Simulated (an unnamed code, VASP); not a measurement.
# La2O3: VASP beside the unnamed code

Aim: how closely do two programs agree when they are given the same cell, functional and k mesh? The cell is taken from a series of runs on this material, whose earlier steps may have relaxed, scaled, displaced or heated it; both programs get it as it stands.

Calculated with the unnamed code; plane waves, with VASP 6.6.1 beside it; LDA.

## 1. Starting point

It takes space group P-3m1 (No. 164, trigonal). Conventional cell: a = 3.896 Å, b = 3.896 Å, c = 6.029 Å, α = 90.00°, β = 90.00°, γ = 120.00°. Nearest to O lie 4 La at 2.34 to 2.41 Å. Nearest to O lie 6 La at 2.69 Å. La has 7 O at 2.34 to 2.69 Å nearest. Farther neighbours and most contacts between anions are not listed.

## 2. VASP: zone-centre phonons, LDA

Second derivatives magnify differences that forces hide, and they need a tight electronic threshold.

Lines of VASP's logs that name or quote its potential files are left out.

INCAR reads:

```
SYSTEM = La2O3
PREC = Accurate
ENCUT = 600
EDIFF = 1E-08
NELM = 200
ISMEAR = 0
SIGMA = 0.01
LREAL = .FALSE.
ALGO = Normal
GGA = CA
NBANDS = 26
LASPH = .TRUE.
LORBIT = 11
LWAVE = .FALSE.
LCHARG = .FALSE.
ISIF = 2
IBRION = 8
LEPSILON = .TRUE.
GGA_COMPAT = .FALSE.
EFERMI = MIDGAP
LMAXMIX = 6
KPAR = 2
```

POSCAR reads:

```
La2O3
1.0
    3.8961175933      0.0000000000      0.0000000000
   -1.9480587966      3.3741368119      0.0000000000
    0.0000000000      0.0000000000      6.0292673800
O La
3 2
Direct
    0.6666666667      0.3333333333      0.3545004738
    0.3333333333      0.6666666667      0.6454995262
    0.0000000000      0.0000000000      0.0000000000
    0.6666666667      0.3333333333      0.7543633109
    0.3333333333      0.6666666667      0.2456366891
```

KPOINTS reads:

```
Automatic mesh
0
Gamma
9 9 4
0 0 0
```

PAW data sets: O and La (LDA family, release 64).

On the command line:

```console
> mpirun -np 2 vasp_std
```

Numbers of over 12 decimals in the logs are rounded to 6 here.

The program printed:

```text
[banner, memory and clock lines left out]
running    2 mpi-ranks, on    1 nodes
 distrk:  each k-point on    1 cores,    2 groups
 distr:  one band on    1 cores,    1 groups

 POSCAR found type information on POSCAR O La
 POSCAR found :  2 types and       5 ions
 LDA part: xc-table for (Slater(with rela. corr.)+CA(PZ))
 , standard interpolation
 POSCAR, INCAR and KPOINTS ok, starting setup
 FFT: planning ... GRIDC
 FFT: planning ... GRID_SOFT
 FFT: planning ... GRID
 WAVECAR not read
 entering main loop
       N       E                     dE             d eps       ncg     rms          rms(c)
DAV:   1     0.480813800265E+03    0.48081E+03   -0.17263E+04  2324   0.269E+03
DAV:   2     0.853416817412E+02   -0.39547E+03   -0.38351E+03  3172   0.388E+02
DAV:   3    -0.343582969475E+02   -0.11970E+03   -0.11684E+03  3742   0.210E+02
DAV:   4    -0.504908998888E+02   -0.16133E+02   -0.16105E+02  3868   0.827E+01
DAV:   5    -0.514995008200E+02   -0.10086E+01   -0.10081E+01  3800   0.238E+01    0.148E+01
DAV:   6    -0.461399444348E+02    0.53596E+01   -0.48874E+01  3496   0.409E+01    0.778E+00
DAV:   7    -0.459933321509E+02    0.14661E+00   -0.55808E+00  4384   0.231E+01    0.354E+00
DAV:   8    -0.459124957746E+02    0.80836E-01   -0.59025E-01  3824   0.618E+00    0.124E+00
DAV:   9    -0.458930710505E+02    0.19425E-01   -0.85823E-02  3960   0.229E+00    0.366E-01
DAV:  10    -0.458938783662E+02   -0.80732E-03   -0.26595E-02  3816   0.112E+00    0.179E-01
DAV:  11    -0.458941399238E+02   -0.26156E-03   -0.82371E-03  4080   0.669E-01    0.126E-01
DAV:  12    -0.458939634827E+02    0.17644E-03   -0.26832E-03  3744   0.330E-01    0.386E-02
DAV:  13    -0.458939863665E+02   -0.22884E-04   -0.78217E-04  3984   0.190E-01    0.316E-02
DAV:  14    -0.458939694904E+02    0.16876E-04   -0.14880E-04  3896   0.107E-01    0.386E-03
DAV:  15    -0.458939703929E+02   -0.90250E-06   -0.85918E-06  3568   0.235E-02    0.260E-03
DAV:  16    -0.458939704384E+02   -0.45438E-07   -0.90912E-07  4320   0.775E-03    0.127E-03
DAV:  17    -0.458939704464E+02   -0.80618E-08   -0.12811E-07  3712   0.265E-03    0.687E-04
DAV:  18    -0.458939704379E+02    0.85433E-08   -0.48034E-08  2472   0.171E-03
   1 F= -.45893970E+02 E0= -.45893970E+02  d E =0.000000E+00
 Linear response reoptimize wavefunctions to high precision
DAV:   1    -0.458939704394E+02   -0.15066E-08   -0.21943E-08  3440   0.137E-03
DAV:   2    -0.458939704396E+02   -0.19190E-09   -0.10371E-09  2216   0.443E-04
DAV:   3    -0.458939704396E+02   -0.15916E-10   -0.44765E-10  2168   0.358E-04
 Linear response G [H, r] |phi>, progress :
  Direction:   1
       N       E                     dE             d eps       ncg     rms
 LRF_COMMUTATOR internal error: the vector H(1)-e(1) S(1) |phi(0)> is not orthog
 onal to |phi(0)> (1.486352805061380E-004,-1.535100171978776E-014)
RMM:   1    -0.159198959570E+03   -0.15920E+03    0.59090E+02  3675   0.298E+02
 LRF_COMMUTATOR internal error: the vector H(1)-e(1) S(1) |phi(0)> is not orthog
 onal to |phi(0)> (1.486352805061380E-004,-1.535100171978776E-014)
RMM:   2    -0.126591653029E+03    0.32607E+02   -0.11355E+02  3741   0.104E+02
 LRF_COMMUTATOR internal error: the vector H(1)-e(1) S(1) |phi(0)> is not orthog
 onal to |phi(0)> (1.486352805061380E-004,-1.535100171978776E-014)
RMM:   3    -0.137713776130E+03   -0.11122E+02   -0.89804E+01  5284   0.370E+01
RMM:   4    -0.139596038144E+03   -0.18823E+01   -0.98034E+00  5679   0.147E+01
RMM:   5    -0.140294430570E+03   -0.69839E+00   -0.36268E+00  5810   0.711E+00
RMM:   6    -0.140567038524E+03   -0.27261E+00   -0.10925E+00  5850   0.428E+00
RMM:   7    -0.140642826687E+03   -0.75788E-01   -0.39739E-01  5672   0.243E+00
RMM:   8    -0.140672069079E+03   -0.29242E-01   -0.14981E-01  5593   0.158E+00
RMM:   9    -0.140683326645E+03   -0.11258E-01   -0.69922E-02  5432   0.102E+00
RMM:  10    -0.140688109449E+03   -0.47828E-02   -0.28442E-02  5338   0.717E-01
RMM:  11    -0.140690069679E+03   -0.19602E-02   -0.15849E-02  5185   0.520E-01
RMM:  12    -0.140690914128E+03   -0.84445E-03   -0.10290E-02  5090   0.410E-01
RMM:  13    -0.140691377036E+03   -0.46291E-03   -0.54219E-03  4967   0.335E-01
RMM:  14    -0.140691446272E+03   -0.69236E-04   -0.56940E-03  4979   0.302E-01
RMM:  15    -0.140691490174E+03   -0.43902E-04   -0.12683E-03  4963   0.278E-01
RMM:  16    -0.140691636624E+03   -0.14645E-03   -0.13523E-03  4952   0.266E-01
RMM:  17    -0.140691658792E+03   -0.22167E-04   -0.13727E-03  4965   0.255E-01
RMM:  18    -0.140691685194E+03   -0.26402E-04   -0.38761E-04  4982   0.249E-01
RMM:  19    -0.140691712894E+03   -0.27700E-04   -0.51098E-04  4986   0.246E-01
 Linear response G [H, r] |phi>, progress :
  Direction:   2
       N       E                     dE             d eps       ncg     rms
RMM:   1    -0.154611410221E+03   -0.15461E+03    0.63003E+02  3640   0.297E+02
RMM:   2    -0.126293245922E+03    0.28318E+02   -0.11672E+02  3780   0.102E+02
[...]
RMM:  25    -0.359994257032E+00   -0.12383E-08   -0.96277E-07 11580   0.353E-03    0.617E-05
RMM:  26    -0.359994258871E+00   -0.18387E-08   -0.86681E-07 11561   0.353E-03    0.648E-05
RMM:  27    -0.359994280684E+00   -0.21813E-07   -0.77378E-07 11562   0.354E-03    0.605E-05
 first order change of Fermi-energy  -0.84682E-04
 force on displaced ion       3 direction 1 :  -2.436   0.000   0.000
[...]
RMM:   7    -0.369554942618E+00   -0.16083E-04   -0.30706E-05  5228   0.251E-02    0.327E-03
RMM:   8    -0.369559504195E+00   -0.45616E-05    0.46141E-06  5443   0.151E-02    0.164E-03
RMM:   9    -0.369559650988E+00   -0.14679E-06    0.63256E-06  5314   0.951E-03    0.421E-04
RMM:  10    -0.369560064804E+00   -0.41382E-06    0.64577E-06  5324   0.660E-03    0.399E-04
RMM:  11    -0.369561031404E+00   -0.96660E-06    0.52245E-06  5154   0.509E-03    0.127E-04
RMM:  12    -0.369559405217E+00    0.16262E-05    0.37932E-06  5084   0.428E-03    0.107E-04
RMM:  13    -0.369559981383E+00   -0.57617E-06    0.24977E-06  4994   0.372E-03    0.381E-05
RMM:  14    -0.369559906666E+00    0.74717E-07    0.18185E-06  4978   0.350E-03    0.296E-05
[...]
RMM:  21    -0.369560261716E+00   -0.40886E-07    0.59389E-07  4992   0.307E-03    0.170E-05
RMM:  22    -0.369560259301E+00    0.24153E-08    0.49786E-07  4944   0.309E-03    0.144E-05
RMM:  23    -0.369560264694E+00   -0.53928E-08    0.48702E-07  5005   0.308E-03    0.149E-05
RMM:  24    -0.369560276060E+00   -0.11366E-07    0.42144E-07  4990   0.309E-03    0.195E-05
RMM:  25    -0.369560282003E+00   -0.59437E-08    0.40823E-07  5011   0.309E-03    0.214E-05
RMM:  26    -0.369560286996E+00   -0.49926E-08    0.33186E-07  5002   0.310E-03    0.222E-05
RMM:  27    -0.369560294025E+00   -0.70293E-08    0.27313E-07  5022   0.311E-03    0.236E-05
RMM:  28    -0.369560300078E+00   -0.60528E-08    0.25587E-07  5001   0.311E-03    0.251E-05
 first order change of Fermi-energy  -0.10792E-04
 force on displaced ion       3 direction 3 :  -0.000  -0.000  -5.557
 Born effective charge ion    3 direction 3 :   0.000   0.000  -2.588
 Linear response progress:
  Degree of freedom:   5/  6
       N       E                     dE             d eps       ncg     rms          rms(c)
RMM:   1    -0.219230510124E+00   -0.21923E+00   -0.15856E+00 12249   0.409E+01
RMM:   2    -0.245453399575E+00   -0.26223E-01   -0.84041E-02 14238   0.263E+00    0.149E-01
RMM:   3    -0.250103227913E+00   -0.46498E-02   -0.32620E-02 20257   0.846E-01    0.101E-01
RMM:   4    -0.250970176393E+00   -0.86695E-03   -0.53706E-03 22272   0.334E-01    0.782E-02
RMM:   5    -0.252210927268E+00   -0.12408E-02   -0.16384E-03 20817   0.236E-01    0.163E-02
RMM:   6    -0.252482662708E+00   -0.27174E-03   -0.10005E-03 23472   0.124E-01    0.106E-02
RMM:   7    -0.252484819593E+00   -0.21569E-05   -0.39168E-04 22776   0.815E-02    0.961E-03
RMM:   8    -0.252621258004E+00   -0.13644E-03   -0.18912E-04 23133   0.505E-02    0.377E-03
RMM:   9    -0.252679499061E+00   -0.58241E-04   -0.15347E-04 21903   0.361E-02    0.294E-03
RMM:  10    -0.252724370709E+00   -0.44872E-04   -0.23182E-04 22317   0.257E-02    0.144E-03
RMM:  11    -0.252766064453E+00   -0.41694E-04   -0.26779E-04 21363   0.204E-02    0.165E-03
RMM:  12    -0.252733973972E+00    0.32090E-04   -0.23722E-04 21349   0.155E-02    0.143E-03
RMM:  13    -0.252740853273E+00   -0.68793E-05   -0.21259E-04 21278   0.127E-02    0.129E-03
RMM:  14    -0.252741613307E+00   -0.76003E-06   -0.18730E-04 20628   0.110E-02    0.159E-03
[...]
RMM:  18    -0.252778518425E+00   -0.99944E-05   -0.11212E-04 20021   0.803E-03    0.767E-04
RMM:  19    -0.252781330664E+00   -0.28122E-05   -0.97352E-05 19690   0.758E-03    0.913E-04
RMM:  20    -0.252780024536E+00    0.13061E-05   -0.85784E-05 19867   0.728E-03    0.718E-04
RMM:  21    -0.252781240020E+00   -0.12155E-05   -0.75444E-05 19600   0.705E-03    0.762E-04
RMM:  22    -0.252779619328E+00    0.16207E-05   -0.67010E-05 19578   0.697E-03    0.563E-04
RMM:  23    -0.252781061607E+00   -0.14423E-05   -0.59344E-05 19616   0.686E-03    0.638E-04
RMM:  24    -0.252781080849E+00   -0.19243E-07   -0.53044E-05 19441   0.683E-03    0.598E-04
RMM:  25    -0.252780953348E+00    0.12750E-06   -0.47162E-05 19499   0.678E-03    0.557E-04
 first order change of Fermi-energy   0.14503E-04
 force on displaced ion       4 direction 1 :  -6.442   0.001   0.003
 Born effective charge ion    4 direction 1 :   4.211   0.000  -0.000
 Linear response progress:
  Degree of freedom:   6/  6
       N       E                     dE             d eps       ncg     rms          rms(c)
RMM:   1    -0.275825807313E+00   -0.27583E+00   -0.13710E+00  3141   0.389E+01
RMM:   2    -0.301786614039E+00   -0.25961E-01   -0.88867E-02  3620   0.283E+00    0.151E-01
RMM:   3    -0.306988631737E+00   -0.52020E-02   -0.37519E-02  4789   0.953E-01    0.118E-01
RMM:   4    -0.307912030541E+00   -0.92340E-03   -0.56695E-03  5459   0.362E-01    0.928E-02
RMM:   5    -0.309099230036E+00   -0.11872E-02   -0.24383E-03  4658   0.312E-01    0.306E-02
RMM:   6    -0.309347214957E+00   -0.24798E-03   -0.12170E-03  5877   0.137E-01    0.188E-02
RMM:   7    -0.309567087944E+00   -0.21987E-03   -0.44120E-04  5660   0.985E-02    0.159E-02
RMM:   8    -0.309624842258E+00   -0.57754E-04   -0.18918E-04  5622   0.639E-02    0.102E-02
RMM:   9    -0.309700842767E+00   -0.76001E-04   -0.12409E-04  5747   0.385E-02    0.617E-03
RMM:  10    -0.309770753835E+00   -0.69911E-04   -0.18093E-05  5315   0.332E-02    0.354E-03
RMM:  11    -0.309789150191E+00   -0.18396E-04   -0.32079E-05  5548   0.209E-02    0.124E-03
RMM:  12    -0.309812652733E+00   -0.23503E-04   -0.49808E-06  5521   0.157E-02    0.565E-04
RMM:  13    -0.309803795970E+00    0.88568E-05   -0.15844E-05  5338   0.124E-02    0.932E-04
RMM:  14    -0.309809880377E+00   -0.60844E-05   -0.11887E-05  5285   0.103E-02    0.683E-04
[...]
RMM:  31    -0.309820732917E+00   -0.84169E-07   -0.10890E-06  5083   0.728E-03    0.163E-05
RMM:  32    -0.309820920609E+00   -0.18769E-06   -0.14446E-06  5098   0.730E-03    0.195E-05
RMM:  33    -0.309821058144E+00   -0.13754E-06   -0.67339E-07  5132   0.732E-03    0.361E-05
RMM:  34    -0.309820942046E+00    0.11610E-06   -0.10306E-06  5154   0.732E-03    0.196E-05
RMM:  35    -0.309820879783E+00    0.62263E-07   -0.47739E-07  5171   0.734E-03    0.136E-05
RMM:  36    -0.309820964757E+00   -0.84973E-07   -0.16828E-06  5225   0.734E-03    0.114E-05
RMM:  37    -0.309820930849E+00    0.33908E-07   -0.78612E-07  5253   0.736E-03    0.132E-05
RMM:  38    -0.309820935441E+00   -0.45923E-08   -0.10971E-06  5283   0.736E-03    0.128E-05
 first order change of Fermi-energy   0.25564E+00
 force on displaced ion       4 direction 3 :  -0.000   0.000 -13.094
 Born effective charge ion    4 direction 3 :  -0.000  -0.000   3.856
 Born effective charges drift removed
 Linear response finished
```

[end of part 1 of 3]

[Lines on the potential files, build, host, timing and source positions are cut from VASP's logs without a mark.]

[Logs are printed without paths, hosts, clocks, repeated set-up lines and the standing remarks that a program may print on its own settings, such as how far it seeks lower states.]

[Hosts, paths, dates, database ids (printed as entryN), source tags and the programs' standing remarks are cut or masked in the printed files.]

[VASP runs that did not converge can be left out without a line of their own.]
